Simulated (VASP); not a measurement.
# Si (I4_1/amd) in VASP: a series of runs

The runs below take Si through single point, with PBE.

Program: VASP 6.6.1. These are calculated values, not measurements. Logs are shortened: lines on timing, memory, paths and dates and some standing lists are left out, and cuts for length are marked.

### 1 The cell of the first run

It takes space group I4_1/amd (No. 141, tetragonal). Conventional cell: a = 3.699 Å, b = 3.699 Å, c = 5.835 Å, α = 90.00°, β = 90.00°, γ = 90.00°. Within 3.1 Å of Si (site symmetry -4m2) lie 4 Si at 2.36 Å.

### 2 Single point, PBE (19.96 Å³/atom)

Contents of INCAR:

```
PREC = Accurate ; ENCUT = 520
EDIFF = 1E-6 ; ISMEAR = 0
SIGMA = 0.05 ; LREAL = F
LASPH = T ; NELM = 60
ALGO = Normal ; ISIF = 2
LWAVE = F ; LCHARG = F
GGA = PE ; NBANDS = 11
```

Contents of KPOINTS:

```
Automatic mesh
0
Gamma
  10 10 10
```

Contents of POSCAR:

```
Si
1.0
    0.0000000000      2.6158503296      2.9177194577
    2.6158503296      0.0000000000      2.9177194577
    2.6158503296      2.6158503296      0.0000000000
Si
2
Direct
    0.5000000000      0.5000000000      0.5000000000
    0.7500000000      0.7500000000      0.7500000000
```

Potentials or basis: VASP PAW PBE potentials, release 64 (Si).

Run with:

```console
cat potpaw_PBE.64/Si/POTCAR > POTCAR
mpirun -np 1 vasp_std > vasp.out
```

OUTCAR:

```text
PREC = Accurate
   ENCUT = 520
   EDIFF = 1E-6
   ISMEAR = 0
   LREAL = F
   LASPH = T
   NELM = 60
   ISIF = 2
   GGA = PE

 ion  position               nearest neighbor table
   1  0.500  0.500  0.500-   2 2.36   2 2.36   2 2.36   2 2.36
   2  0.750  0.750  0.750-   1 2.36   1 2.36   1 2.36   1 2.36

  LATTYP: Found a body centered tetragonal cell.
 ALAT       =     3.6993710133
 C/A-ratio  =     1.5774138075

  Lattice vectors:

 A1 = (  -2.6158503296,   0.0000000000,   2.9177194577)
 A2 = (   2.6158503296,   0.0000000000,   2.9177194577)
 A3 = (   0.0000000000,   2.6158503296,  -2.9177194577)

Analysis of symmetry for initial positions (statically):
=====================================================================
 Subroutine PRICEL returns:
 Original cell was already a primitive cell.

 Routine SETGRP: Setting up the symmetry group for a
 body centered tetragonal supercell.

 Subroutine GETGRP returns: Found 16 space group operations
 (whereof  8 operations were pure point group operations)
 out of a pool of 16 trial point group operations.

The static configuration has the point symmetry D_2d.
 The point group associated with its full space group is D_4h.

Analysis of symmetry for dynamics (positions and initial velocities):
=====================================================================
 Subroutine PRICEL returns:
 Original cell was already a primitive cell.

 Routine SETGRP: Setting up the symmetry group for a
 body centered tetragonal supercell.

 Subroutine GETGRP returns: Found 16 space group operations
 (whereof  8 operations were pure point group operations)
 out of a pool of 16 trial point group operations.

The dynamic configuration has the point symmetry D_2d.
 The point group associated with its full space group is D_4h.

 Subroutine INISYM returns: Found 16 space group operations
 (whereof  8 operations are pure point group operations),
 and found     1 'primitive' translations

----------------------------------------------------------------------------------------

                                     Primitive cell

  volume of cell :      39.9300

  direct lattice vectors                    reciprocal lattice vectors
     0.000000000  2.615850330  2.917719458    -0.191142434  0.191142434  0.171366715
     2.615850330  0.000000000  2.917719458     0.191142434 -0.191142434  0.171366715
     2.615850330  2.615850330  0.000000000     0.191142434  0.191142434 -0.171366715

  length of vectors
     3.918642594  3.918642594  3.699371013     0.320058450  0.320058450  0.320058450

  position of ions in fractional coordinates (direct lattice)
     0.500000000  0.500000000  0.500000000
     0.750000000  0.750000000  0.750000000

  ion indices of the primitive-cell ions
   primitive index   ion index
                 1           1
                 2           2

----------------------------------------------------------------------------------------

 KPOINTS: Automatic mesh

Automatic generation of k-mesh.
 Grid dimensions read from file:
 generate k-points for:   10   10   10

 Generating k-lattice:

  Cartesian coordinates                     Fractional coordinates (reciprocal lattice)
    -0.019114243  0.019114243  0.017136672     0.100000000 -0.000000000  0.000000000
     0.019114243 -0.019114243  0.017136672    -0.000000000  0.100000000  0.000000000
     0.019114243  0.019114243 -0.017136672     0.000000000  0.000000000  0.100000000

  Length of vectors
     0.032005845  0.032005845  0.032005845

  Shift w.r.t. Gamma in fractional coordinates (k-lattice)
     0.000000000  0.000000000  0.000000000

 Subroutine IBZKPT returns following result:
 ===========================================

 Found    102 irreducible k-points:

 Following reciprocal coordinates:
            Coordinates               Weight
  0.000000  0.000000  0.000000      1.000000
  0.100000 -0.000000  0.000000      8.000000
  0.200000 -0.000000  0.000000      8.000000
  0.300000  0.000000  0.000000      8.000000
  0.400000 -0.000000  0.000000      8.000000
  0.500000 -0.000000  0.000000      4.000000
[... 16 lines left out ...]
  0.300000  0.300000  0.000000      2.000000
  0.400000  0.300000  0.000000      8.000000
 [... further k-points ...]
   k-points           NKPTS =    102   k-points in BZ     NKDIM =    102   number of bands    NBANDS=     11
   number of dos      NEDOS =    301   number of ions     NIONS =      2
   total plane-waves  NPLWV =  25200
   dimension x,y,z NGX =    30 NGY =   30 NGZ =   28
   dimension x,y,z NGXF=    60 NGYF=   60 NGZF=   56
   ions per type =               2
   NGX,Y,Z   is equivalent  to a cutoff of  12.73, 12.73, 12.58 a.u.
   NGXF,Y,Z  is equivalent  to a cutoff of  25.45, 25.45, 25.17 a.u.
 SYSTEM =  unknown system
   PREC   = accura    normal or accurate (medium, high low for compatibility)
   ISTART =      0    job   : 0-new  1-cont  2-samecut
   ICHARG =      2    charge: 1-file 2-atom 10-const
   ISPIN  =      1    spin polarized calculation?
   LNONCOLLINEAR =      F non collinear calculations
   LSORBIT =      F    spin-orbit coupling
   LASPH  =      T    aspherical Exc in radial PAW
   ENCUT  =  520.0 eV  38.22 Ry    6.18 a.u.   7.29  7.29  6.88*2*pi/ulx,y,z
   NELM   =     60;   NELMIN=  2; NELMDL= -5     # of ELM steps
   EDIFF  = 0.1E-05   stopping-criterion for ELM
   LREAL  =      F    real-space projection
   EDIFFG = 0.1E-04   stopping-criterion for IOM
   NSW    =      0    number of steps for IOM
   IBRION =     -1    ionic relax: 0-MD 1-quasi-New 2-CG
   NFREE  =      0    steps in history (QN), initial steepest desc. (CG)
   ISIF   =      2    stress and relaxation
   ISYM   =      2    0-nonsym 1-usesym 2-fastsym
   POTIM  = 0.5000    time-step for ionic-motion
   TEBEG  =    0.0;   TEEND  =   0.0 temperature during run
   PSTRESS=    0.0 pullay stress
   NELECT =       8.0000    total number of electrons
   NUPDOWN=      -1.0000    fix difference up-down
   EMIN   =  10.00;   EMAX   =-10.00  energy-range for DOS
   EFERMI =   0.00;   METHOD = LEGACY
   ISMEAR =     0;   SIGMA  =   0.05  broadening in eV -4-tet -1-fermi 0-gaus
   EFERMI_NEDOS =   21; number of points for ismear=-14 and -15
   IALGO  =     38    algorithm
   IMIX   =      4    mixing-type and parameters
     AMIX     =   0.40;   BMIX     =  1.00
     AMIX_MAG =   1.60;   BMIX_MAG =  1.00
  volume/ion in A,a.u.               =      19.96       134.73
  Fermi-wavevector in a.u.,A,eV,Ry     =   0.957940  1.810244 12.485378  0.917649
  Thomas-Fermi vector in A             =   2.087003
   LORBIT       =      0    0 simple, 1 ext, 2 COOP (PROOUT), +10 PAW based schemes
   GGA     = PE    functional components
   LHFCALC =     F    Hartree Fock is set to
   AEXX    =    0.0000 exact exchange contribution
   IVDW    =     0    specifies the selected vdW correction
   LEPSILON=     F    determine dielectric tensor
   LRPA    =     F    only Hartree local field effects (RPA)
 non-spin polarized calculation
 Gauss-broadening in eV      SIGMA  =   0.05
  energy-cutoff  :      520.00
  volume of cell :       39.93
 maximum number of plane-waves:      1098
 NGX is ok and might be reduce to    30
   NGX = 15   NGY = 15   NGZ = 13

 number of electron       8.0000000 magnetization

 Free energy of the ion-electron system (eV)
  ---------------------------------------------------
  ext. energy  EPLUGINS =         0.00000000
  ---------------------------------------------------
  free energy    TOTEN  =       -10.73539149 eV

  energy without entropy =      -10.73519854  energy(sigma->0) =      -10.73529502

 E-fermi :   6.1434     XC(G=0):  -9.4347

 val. band max:        6.0925000330   @ k =  -0.1000   0.1000   0.0000
 cond. band min:       6.1459597892   @ k =   0.4000   0.0000   0.4000
 fundamental gap:      0.0534597562
 Fermi energy:         6.1434492491

 k-point     1 :       0.0000    0.0000    0.0000
  band No.  band energies     occupation
      1      -6.1067      2.00000
      2       5.2922      2.00000
      3       6.1724      0.41272
      4       6.1724      0.41272
      5       8.3652      0.00000
      6       8.3652      0.00000
      7       8.7427      0.00000
      8       9.0503      0.00000
      9      12.6077      0.00000
     10      13.8466      0.00000
     11      14.6324      0.00000

 k-point     2 :       0.1000   -0.0000    0.0000
  band No.  band energies     occupation
      1      -5.9747      2.00000
      2       4.5973      2.00000
      3       5.4881      2.00000
      4       6.0053      1.99991
      5       8.2946      0.00000
      6       8.6659      0.00000
      7       9.0033      0.00000
      8      10.0026      0.00000
      9      12.4315      0.00000
     10      14.1358      0.00000
     11      14.3817      0.00000

 k-point     3 :       0.2000   -0.0000    0.0000
  band No.  band energies     occupation
      1      -5.5847      2.00000
      2       2.8500      2.00000
      3       4.9234      2.00000
      4       5.6980      2.00000
      5       7.8521      0.00000
      6       9.2711      0.00000
      7       9.3996      0.00000
      8      11.5618      0.00000
      9      12.7302      0.00000
     10      13.4916      0.00000
     11      15.1298      0.00000

 k-point     4 :       0.3000    0.0000    0.0000
  band No.  band energies     occupation
      1      -4.9636      2.00000
      2       1.0783      2.00000
      3       4.4937      2.00000
      4       5.4439      2.00000
      5       7.3967      0.00000
      6       9.4494      0.00000
      7       9.6730      0.00000
      8      12.9515      0.00000
      9      13.5668      0.00000
     10      13.8241      0.00000
     11      15.1680      0.00000

 k-point     5 :       0.4000   -0.0000    0.0000
  band No.  band energies     occupation
      1      -4.2084      2.00000
      2      -0.4009      2.00000
      3       4.2193      2.00000
      4       5.2929      2.00000
      5       7.0884      0.00000
      6       9.3381      0.00000
      7       9.6969      0.00000
      8      13.8191      0.00000
      9      14.5969      0.00000
     10      14.6933      0.00000
     11      16.5170      0.00000
[... 211 lines left out ...]
 k-point    21 :      -0.3000    0.2000    0.0000
  band No.  band energies     occupation
      1      -3.9422      2.00000
      2      -0.0492      2.00000
      3       2.0069      2.00000
      4       5.1672      2.00000
      5       9.0333      0.00000
      6       9.7967      0.00000
      7      10.5558      0.00000
      8      12.2194      0.00000
      9      12.8362      0.00000
     10      15.7183      0.00000
     11      17.4315      0.00000

 k-point    22 :      -0.2000    0.2000    0.0000
  band No.  band energies     occupation
      1      -4.6751      2.00000
      2       1.2364      2.00000
      3       2.4919      2.00000
      4       5.5999      2.00000
      5       9.4377      0.00000
      6       9.4741      0.00000
      7       9.8856      0.00000
      8      11.1584      0.00000
      9      12.3285      0.00000
     10      16.0912      0.00000
     11      16.5902      0.00000

 k-point    23 :       0.3000    0.3000    0.0000
  band No.  band energies     occupation
      1      -4.7304      2.00000
      2       0.8675      2.00000
      3       4.1527      2.00000
      4       4.1527      2.00000
      5       7.3597      0.00000
      6       8.4581      0.00000
      7      12.3887      0.00000
      8      12.3887      0.00000
      9      14.2895      0.00000
     10      16.1440      0.00000
     11      17.6305      0.00000

 k-point    24 :       0.4000    0.3000    0.0000
  band No.  band energies     occupation
      1      -4.1633      2.00000
      2      -0.0250      2.00000
      3       3.3488      2.00000
      4       3.9844      2.00000
      5       7.5427      0.00000
      6       8.5966      0.00000
      7      12.5664      0.00000
      8      13.0162      0.00000
      9      16.0120      0.00000
     10      16.6726      0.00000
     11      17.6692      0.00000

 [... further k-points ...]
[... 5 lines left out ...]
  --------------------------------------------------------------------------------------
  -------------------------------------------------------------------------------------
  Total        1.4872082      1.4872082     -1.5934407      0.0000000      0.0000000     -0.0000000
  in kB       59.6737116     59.6737116    -63.9362521      0.0000000      0.0000000     -0.0000000
  external PRESSURE =      18.4703904 kB  Pullay stress =       0.0000000 kB

 VOLUME and BASIS-vectors are now :
 -----------------------------------------------------------------------------
  energy-cutoff  :      520.00
  volume of cell :       39.93
      direct lattice vectors                 reciprocal lattice vectors
     0.000000000  2.615850330  2.917719458    -0.191142434  0.191142434  0.171366715
     2.615850330  0.000000000  2.917719458     0.191142434 -0.191142434  0.171366715
     2.615850330  2.615850330  0.000000000     0.191142434  0.191142434 -0.171366715

 POSITION                                       TOTAL-FORCE (eV/Angst)
 -----------------------------------------------------------------------------------
      2.61585      2.61585      2.91772        -0.000000     -0.000000     -0.000000
      3.92378      3.92378      4.37658         0.000000      0.000000      0.000000
 -----------------------------------------------------------------------------------
    total drift:                                0.000000     -0.000000     -0.000000

  FREE ENERGIE OF THE ION-ELECTRON SYSTEM (eV)
  ---------------------------------------------------
  free  energy   TOTEN  =       -10.7353914937 eV

  energy  without entropy=      -10.7351985401  energy(sigma->0) =      -10.73529502
```

It took 49 s on 1 thread of Intel Xeon 8259CL, shared host; peak memory 0.17 GiB.

Results:

| Property | Result |
| --- | --- |
| Free energy | -10.7354 eV |
| Pressure | 1.8 GPa |
| Band gap on the k mesh | zero (bands 4 and 5 overlap by 0.03 eV) |

Caveat: semilocal functionals underestimate gaps, so a narrow gap can read as zero.

(Part 1 of 2 ends here.)
